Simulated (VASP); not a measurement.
# TcPt (P-6m2) in VASP: a series of runs

Runs on TcPt. Level: PBEsol. Tasks: single point.

All numbers are computed with VASP 6.6.1; they aren't measurements. Logs are shortened: lines on timing, memory, paths and dates and some standing lists are left out, and cuts for length are marked.

**1. The cell of the first run**

Symmetry: P-6m2, No. 187, hexagonal system. Conventional cell: a = 2.644 Å, b = 2.644 Å, c = 4.486 Å, α = 90.00°, β = 90.00°, γ = 120.00°. Tc (site symmetry -6m2) has 6 Tc at 2.64 Å and 6 Pt at 2.71 Å within 3.5 Å. Pt (site symmetry -6m2) has 6 Pt at 2.64 Å and 6 Tc at 2.71 Å within 3.5 Å.

**2. Single point, PBEsol**

Contents of INCAR:

```
ALGO     = Normal         # electronic algorithm
EDIFF    = 1E-6           # SCF threshold, eV
ENCUT    = 500            # plane-wave cutoff, eV
GGA      = PS             # functional
GGA_COMPAT= F            
ISIF     = 2              # what is computed and relaxed
ISMEAR   = -1             # smearing method
LASPH    = T              # aspherical terms in the spheres
LCHARG   = F              # write CHGCAR
LREAL    = F              # projectors in reciprocal space
LWAVE    = F              # write WAVECAR
NBANDS   = 18             # bands
NELM     = 120            # most SCF steps
PREC     = Accurate       # precision mode
SIGMA    = 0.1            # smearing width, eV
```

Contents of KPOINTS:

```
k-points
0
Gamma
  14 14 8
```

Contents of POSCAR:

```
TcPt
1.0
    2.6435706240      0.0000000000      0.0000000000
   -1.3217853120      2.2893993190      0.0000000000
    0.0000000000      0.0000000000      4.4858650000
Tc Pt
1 1
Direct
    0.6666666667      0.3333333333      0.0000000000
    0.0000000000      0.0000000000      0.5000000000
```

Potentials or basis: VASP PAW PBE potentials, release 64 (Tc_pv, Pt).

Run with:

```console
> cat potpaw_PBE.64/Tc_pv/POTCAR potpaw_PBE.64/Pt/POTCAR > POTCAR
> mpirun -np 1 vasp_std > vasp.out
```

OUTCAR:

```text
EDIFF = 1E-6
   ENCUT = 500
   GGA = PS
   ISIF = 2
   ISMEAR = -1
   LASPH = T
   LREAL = F
   NELM = 120
   PREC = Accurate

 ion  position               nearest neighbor table
   1  0.667  0.333  0.000-   2 2.71   2 2.71   2 2.71   2 2.71   2 2.71   2 2.71
   2  0.000  0.000  0.500-   1 2.71   1 2.71   1 2.71   1 2.71   1 2.71   1 2.71

  LATTYP: Found a hexagonal cell.
 ALAT       =     2.6435706240
 C/A-ratio  =     1.6968962203

  Lattice vectors:

 A1 = (   2.6435706240,   0.0000000000,   0.0000000000)
 A2 = (  -1.3217853120,   2.2893993190,   0.0000000000)
 A3 = (   0.0000000000,   0.0000000000,   4.4858650000)

Analysis of symmetry for initial positions (statically):
=====================================================================
 Subroutine PRICEL returns:
 Original cell was already a primitive cell.

 Routine SETGRP: Setting up the symmetry group for a
 hexagonal supercell.

 Subroutine GETGRP returns: Found 12 space group operations
 (whereof 12 operations were pure point group operations)
 out of a pool of 24 trial point group operations.

The static configuration has the point symmetry D_3h.

Analysis of symmetry for dynamics (positions and initial velocities):
=====================================================================
 Subroutine PRICEL returns:
 Original cell was already a primitive cell.

 Routine SETGRP: Setting up the symmetry group for a
 hexagonal supercell.

 Subroutine GETGRP returns: Found 12 space group operations
 (whereof 12 operations were pure point group operations)
 out of a pool of 24 trial point group operations.

The dynamic configuration has the point symmetry D_3h.

 Subroutine INISYM returns: Found 12 space group operations
 (whereof 12 operations are pure point group operations),
 and found     1 'primitive' translations

----------------------------------------------------------------------------------------

                                     Primitive cell

  volume of cell :      27.1493

  direct lattice vectors                    reciprocal lattice vectors
     2.643570624  0.000000000  0.000000000     0.378276257  0.218397898  0.000000000
    -1.321785312  2.289399319  0.000000000     0.000000000  0.436795797  0.000000000
     0.000000000  0.000000000  4.485865000     0.000000000  0.000000000  0.222922446

  length of vectors
     2.643570624  2.643570626  4.485865000     0.436795797  0.436795797  0.222922446

  position of ions in fractional coordinates (direct lattice)
     0.666666667  0.333333333  0.000000000
     0.000000000  0.000000000  0.500000000

  ion indices of the primitive-cell ions
   primitive index   ion index
                 1           1
                 2           2

----------------------------------------------------------------------------------------

 KPOINTS: k-points

Automatic generation of k-mesh.
 Grid dimensions read from file:
 generate k-points for:   14   14    8

 Generating k-lattice:

  Cartesian coordinates                     Fractional coordinates (reciprocal lattice)
     0.027019733  0.015599850  0.000000000     0.071428571  0.000000000  0.000000000
     0.000000000  0.031199700  0.000000000     0.000000000  0.071428571  0.000000000
     0.000000000  0.000000000  0.027865306     0.000000000  0.000000000  0.125000000

  Length of vectors
     0.031199700  0.031199700  0.027865306

  Shift w.r.t. Gamma in fractional coordinates (k-lattice)
     0.000000000  0.000000000  0.000000000

 Subroutine IBZKPT returns following result:
 ===========================================

 Found    120 irreducible k-points:

 Following reciprocal coordinates:
            Coordinates               Weight
  0.000000  0.000000  0.000000      1.000000
  0.071429 -0.000000  0.000000      6.000000
  0.142857  0.000000  0.000000      6.000000
  0.214286  0.000000  0.000000      6.000000
  0.285714 -0.000000  0.000000      6.000000
  0.357143  0.000000  0.000000      6.000000
[... 16 lines left out ...]
  0.285714  0.285714  0.000000      6.000000
  0.357143  0.285714  0.000000      6.000000
 [... further k-points ...]
   k-points           NKPTS =    120   k-points in BZ     NKDIM =    120   number of bands    NBANDS=     18
   number of dos      NEDOS =    301   number of ions     NIONS =      2
   total plane-waves  NPLWV =  14400
   dimension x,y,z NGX =    20 NGY =   20 NGZ =   36
   dimension x,y,z NGXF=    40 NGYF=   40 NGZF=   72
   ions per type =               1   1
   NGX,Y,Z   is equivalent  to a cutoff of  12.58, 12.58, 13.34 a.u.
   NGXF,Y,Z  is equivalent  to a cutoff of  25.15, 25.15, 26.68 a.u.
 SYSTEM =  unknown system
   PREC   = accura    normal or accurate (medium, high low for compatibility)
   ISTART =      0    job   : 0-new  1-cont  2-samecut
   ICHARG =      2    charge: 1-file 2-atom 10-const
   ISPIN  =      1    spin polarized calculation?
   LNONCOLLINEAR =      F non collinear calculations
   LSORBIT =      F    spin-orbit coupling
   LASPH  =      T    aspherical Exc in radial PAW
   ENCUT  =  500.0 eV  36.75 Ry    6.06 a.u.   4.82  4.82  8.18*2*pi/ulx,y,z
   NELM   =    120;   NELMIN=  2; NELMDL= -5     # of ELM steps
   EDIFF  = 0.1E-05   stopping-criterion for ELM
   LREAL  =      F    real-space projection
   EDIFFG = 0.1E-04   stopping-criterion for IOM
   NSW    =      0    number of steps for IOM
   IBRION =     -1    ionic relax: 0-MD 1-quasi-New 2-CG
   NFREE  =      0    steps in history (QN), initial steepest desc. (CG)
   ISIF   =      2    stress and relaxation
   ISYM   =      2    0-nonsym 1-usesym 2-fastsym
   POTIM  = 0.5000    time-step for ionic-motion
   TEBEG  =    0.0;   TEEND  =   0.0 temperature during run
   PSTRESS=    0.0 pullay stress
   NELECT =      23.0000    total number of electrons
   NUPDOWN=      -1.0000    fix difference up-down
   EMIN   =  10.00;   EMAX   =-10.00  energy-range for DOS
   EFERMI =   0.00;   METHOD = LEGACY
   ISMEAR =    -1;   SIGMA  =   0.10  broadening in eV -4-tet -1-fermi 0-gaus
   EFERMI_NEDOS =   21; number of points for ismear=-14 and -15
   IALGO  =     38    algorithm
   IMIX   =      4    mixing-type and parameters
     AMIX     =   0.40;   BMIX     =  1.00
     AMIX_MAG =   1.60;   BMIX_MAG =  1.00
  volume/ion in A,a.u.               =      13.57        91.61
  Fermi-wavevector in a.u.,A,eV,Ry     =   1.549047  2.927274 32.647808  2.399546
  Thomas-Fermi vector in A             =   2.653910
   LORBIT       =      0    0 simple, 1 ext, 2 COOP (PROOUT), +10 PAW based schemes
   GGA     = PS    functional components
   LHFCALC =     F    Hartree Fock is set to
   AEXX    =    0.0000 exact exchange contribution
   IVDW    =     0    specifies the selected vdW correction
   LEPSILON=     F    determine dielectric tensor
   LRPA    =     F    only Hartree local field effects (RPA)
 non-spin polarized calculation
  energy-cutoff  :      500.00
  volume of cell :       27.15
 maximum number of plane-waves:       702
 NGX is ok and might be reduce to    20
   NGX =  9   NGY =  9   NGZ = 17

 number of electron      23.0000000 magnetization

 Free energy of the ion-electron system (eV)
  ---------------------------------------------------
  ext. energy  EPLUGINS =         0.00000000
  ---------------------------------------------------
  free energy    TOTEN  =       -18.26911068 eV

  energy without entropy =      -18.21207598  energy(sigma->0) =      -18.24059333

 E-fermi :  13.8353     XC(G=0): -14.2625

 val. band max:       13.8027728861   @ k =   0.3571   0.2857   0.1250
 cond. band min:      13.8393037838   @ k =   0.2143   0.1429   0.3750
 fundamental gap:      0.0365308977
 Fermi energy:        13.8353041030

 k-point     1 :       0.0000    0.0000    0.0000
  band No.  band energies     occupation
      1     -25.6569      2.00000
      2     -24.7359      2.00000
      3     -24.7359      2.00000
      4       3.1370      2.00000
      5       6.3172      2.00000
      6       9.2255      2.00000
[... 10 lines left out ...]
     17      27.9888      0.00000
     18      29.1899      0.00000

 k-point     2 :       0.0714   -0.0000    0.0000
  band No.  band energies     occupation
      1     -25.6475      2.00000
      2     -24.8042      2.00000
      3     -24.7512      2.00000
      4       3.3544      2.00000
      5       6.4761      2.00000
      6       9.0340      2.00000
[... 10 lines left out ...]
     17      28.4012      0.00000
     18      29.5026      0.00000

 k-point     3 :       0.1429    0.0000    0.0000
  band No.  band energies     occupation
      1     -25.6211      2.00000
      2     -24.9932      2.00000
      3     -24.7939      2.00000
      4       3.9696      2.00000
      5       6.8800      2.00000
      6       8.6639      2.00000
[... 10 lines left out ...]
     17      29.3340      0.00000
     18      30.2324      0.00000

 k-point     4 :       0.2143    0.0000    0.0000
  band No.  band energies     occupation
      1     -25.5828      2.00000
      2     -25.2601      2.00000
      3     -24.8552      2.00000
      4       4.8392      2.00000
      5       7.2396      2.00000
      6       8.5039      2.00000
[... 10 lines left out ...]
     17      28.8079      0.00000
     18      30.0049      0.00000

 k-point     5 :       0.2857   -0.0000    0.0000
  band No.  band energies     occupation
      1     -25.5484      2.00000
      2     -25.5399      2.00000
      3     -24.9226      2.00000
      4       5.5901      2.00000
      5       7.2974      2.00000
      6       8.0528      2.00000
[... 10 lines left out ...]
     17      26.3971      0.00000
     18      28.8326      0.00000

 k-point     6 :       0.3571    0.0000    0.0000
  band No.  band energies     occupation
      1     -25.8015      2.00000
      2     -25.5011      2.00000
      3     -24.9827      2.00000
      4       5.7745      2.00000
      5       7.3557      2.00000
      6       7.4160      2.00000
[... 307 lines left out ...]
 k-point    21 :       0.2857    0.2143    0.0000
  band No.  band energies     occupation
      1     -25.8122      2.00000
      2     -25.4643      2.00000
      3     -25.2820      2.00000
      4       7.1480      2.00000
      5       7.1747      2.00000
      6       8.2032      2.00000
[... 10 lines left out ...]
     17      24.2708      0.00000
     18      25.1273      0.00000

 k-point    22 :       0.3571    0.2143    0.0000
  band No.  band energies     occupation
      1     -25.8568      2.00000
      2     -25.4495      2.00000
      3     -25.3569      2.00000
      4       6.9996      2.00000
      5       7.0332      2.00000
      6       8.3130      2.00000
[... 10 lines left out ...]
     17      25.3985      0.00000
     18      26.3023      0.00000

 k-point    23 :       0.2857    0.2857    0.0000
  band No.  band energies     occupation
      1     -25.7843      2.00000
      2     -25.4509      2.00000
      3     -25.4473      2.00000
      4       7.0665      2.00000
      5       7.6100      2.00000
      6       8.5575      2.00000
[... 10 lines left out ...]
     17      25.7446      0.00000
     18      26.7334      0.00000

 k-point    24 :       0.3571    0.2857    0.0000
  band No.  band energies     occupation
      1     -25.7414      2.00000
      2     -25.5442      2.00000
      3     -25.4413      2.00000
      4       7.0326      2.00000
      5       7.7467      2.00000
      6       8.5644      2.00000
[... 10 lines left out ...]
     17      27.2399      0.00000
     18      27.7184      0.00000

 [... further k-points ...]
[... 5 lines left out ...]
  --------------------------------------------------------------------------------------
  -------------------------------------------------------------------------------------
  Total        4.8882613      4.8882614      1.3624034      0.0000000      0.0000000      0.0000000
  in kB      288.4737721    288.4737726     80.4002940      0.0000000      0.0000000      0.0000000
  external PRESSURE =     219.1159462 kB  Pullay stress =       0.0000000 kB

 VOLUME and BASIS-vectors are now :
 -----------------------------------------------------------------------------
  energy-cutoff  :      500.00
  volume of cell :       27.15
      direct lattice vectors                 reciprocal lattice vectors
     2.643570624  0.000000000  0.000000000     0.378276257  0.218397898  0.000000000
    -1.321785312  2.289399319  0.000000000     0.000000000  0.436795797  0.000000000
     0.000000000  0.000000000  4.485865000     0.000000000  0.000000000  0.222922446

 POSITION                                       TOTAL-FORCE (eV/Angst)
 -----------------------------------------------------------------------------------
      1.32179      0.76313      0.00000         0.000000     -0.000000      0.000000
      0.00000      0.00000      2.24293        -0.000000      0.000000      0.000000
 -----------------------------------------------------------------------------------
    total drift:                               -0.000000      0.000000      0.000000

  FREE ENERGIE OF THE ION-ELECTRON SYSTEM (eV)
  ---------------------------------------------------
  free  energy   TOTEN  =       -18.2691106819 eV

  energy  without entropy=      -18.2120759779  energy(sigma->0) =      -18.24059333
```

It took 57 s on 1 thread of Intel Xeon (Emerald Rapids), shared host; peak memory 0.18 GiB.

Results:

```
Free energy            : -18.2691 eV
Pressure               : 21.9 GPa
Band gap on the k mesh : zero (an odd number of electrons rules out a gap without spin polarisation)
```

Caveat: the stress differs along the axes, from 8 to 29 GPa; the PAW data sets were made with another functional, which shifts forces and pressure a little; spin-orbit coupling is left out, which moves the levels of the heavy elements.

**3. Single point, PBEsol**

This run uses another cell than the first one, of 15.55 Å³/atom.

Contents of INCAR:

```
SYSTEM = TcPt
  PREC = Accurate
  ENCUT = 500
  EDIFF = 1E-6
  ISMEAR = -1
  SIGMA = 0.1
  LREAL = .False.
  LASPH = .True.
  NELM = 120
  ALGO = Normal
  ISIF = 2
  LWAVE = .False.
  LCHARG = .True.
  GGA = PS
  LELF = .True.
  LVHAR = .True.
  NBANDS = 18
  GGA_COMPAT = .False.
```

Contents of KPOINTS:

```
Automatic mesh
0
Gamma
  14 14 8
  0 0 0
```

Contents of POSCAR:

```
TcPt
1.0
    2.8290843520      0.0000000000      0.0000000000
   -1.4145421760      2.4500589203      0.0000000000
    0.0000000000      0.0000000000      4.4858650000
Tc Pt
1 1
Direct
    0.6666666667      0.3333333333      0.0000000000
    0.0000000000      0.0000000000      0.5000000000
```

Potentials or basis: VASP PAW PBE potentials, release 64 (Tc_pv, Pt).

Run with:

```console
> cat potpaw_PBE.64/Tc_pv/POTCAR potpaw_PBE.64/Pt/POTCAR > POTCAR
> mpirun -np 1 vasp_std > vasp.out
```

OUTCAR:

```text
SYSTEM = TcPt
   PREC = Accurate
   ENCUT = 500
   EDIFF = 1E-6
   ISMEAR = -1
   LREAL = .False.
   LASPH = .True.
   NELM = 120
   ISIF = 2
   GGA = PS

 ion  position               nearest neighbor table
   1  0.667  0.333  0.000-   2 2.77   2 2.77   2 2.77   2 2.77   2 2.77   2 2.77
   2  0.000  0.000  0.500-   1 2.77   1 2.77   1 2.77   1 2.77   1 2.77   1 2.77

  LATTYP: Found a hexagonal cell.
 ALAT       =     2.8290843520
 C/A-ratio  =     1.5856243370

  Lattice vectors:

 A1 = (   2.8290843520,   0.0000000000,   0.0000000000)
 A2 = (  -1.4145421760,   2.4500589203,   0.0000000000)
 A3 = (   0.0000000000,   0.0000000000,   4.4858650000)

Analysis of symmetry for initial positions (statically):
=====================================================================
 Subroutine PRICEL returns:
 Original cell was already a primitive cell.

 Routine SETGRP: Setting up the symmetry group for a
 hexagonal supercell.

 Subroutine GETGRP returns: Found 12 space group operations
[... 152 lines left out ...]
 NGX is ok and might be reduce to    24
   NGX = 11   NGY = 11   NGZ = 17

 number of electron      23.0000000 magnetization

 Free energy of the ion-electron system (eV)
  ---------------------------------------------------
  ext. energy  EPLUGINS =         0.00000000
  ---------------------------------------------------
  free energy    TOTEN  =       -18.26600699 eV

  energy without entropy =      -18.19334950  energy(sigma->0) =      -18.22967824

 E-fermi :  11.2662     XC(G=0): -13.4621

 val. band max:       11.2439069717   @ k =   0.2857   0.1429   0.2500
 cond. band min:      11.2723307300   @ k =   0.2143   0.0714   0.3750
 fundamental gap:      0.0284237583
 Fermi energy:        11.2662375238

 k-point     1 :       0.0000    0.0000    0.0000
  band No.  band energies     occupation
      1     -28.0160      2.00000
      2     -27.4638      2.00000
      3     -27.4638      2.00000
      4       1.9853      2.00000
      5       4.8782      2.00000
      6       7.5233      2.00000
[... 481 lines left out ...]
      5       6.1514      2.00000
      6       6.5132      2.00000
[... 10 lines left out ...]
     17      22.9755      0.00000
     18      24.0603      0.00000

 [... further k-points ...]
[... 5 lines left out ...]
  --------------------------------------------------------------------------------------
  -------------------------------------------------------------------------------------
  Total       -4.2252891     -4.2252891     -3.4674502      0.0000000     -0.0000000      0.0000000
  in kB     -217.7200301   -217.7200304   -178.6702262      0.0000000     -0.0000000      0.0000000
  external PRESSURE =    -204.7034289 kB  Pullay stress =       0.0000000 kB

 VOLUME and BASIS-vectors are now :
 -----------------------------------------------------------------------------
  energy-cutoff  :      500.00
  volume of cell :       31.09
      direct lattice vectors                 reciprocal lattice vectors
     2.829084352  0.000000000  0.000000000     0.353471256  0.204076725  0.000000000
    -1.414542176  2.450058920  0.000000000     0.000000000  0.408153450  0.000000000
     0.000000000  0.000000000  4.485865000     0.000000000  0.000000000  0.222922446

 POSITION                                       TOTAL-FORCE (eV/Angst)
 -----------------------------------------------------------------------------------
      1.41454      0.81669      0.00000         0.000000     -0.000000      0.000000
      0.00000      0.00000      2.24293        -0.000000      0.000000      0.000000
 -----------------------------------------------------------------------------------
    total drift:                               -0.000000      0.000000      0.000000

  FREE ENERGIE OF THE ION-ELECTRON SYSTEM (eV)
  ---------------------------------------------------
  free  energy   TOTEN  =       -18.2660069922 eV

  energy  without entropy=      -18.1933494965  energy(sigma->0) =      -18.22967824
```

Run time: 29 s. Hardware: 1 thread of Intel Xeon 8481C, shared host; peak memory 0.21 GiB.

What came out:

| Quantity | Value |
| --- | --- |
| Free energy | -18.2660 eV |
| Pressure | -20.5 GPa |
| Band gap on the k mesh | zero (an odd number of electrons rules out a gap without spin polarisation) |

Stress tensor (GPa, compression positive):
```
-21.77   0.00   0.00
  0.00 -21.77   0.00
  0.00   0.00 -17.87
```

Caveat: the cell stands under tension; the PAW data sets were made with another functional, which shifts forces and pressure a little; spin-orbit coupling is left out, which moves the levels of the heavy elements.

The gap in the log of VASP goes by the Fermi energy; the results here count the filled bands.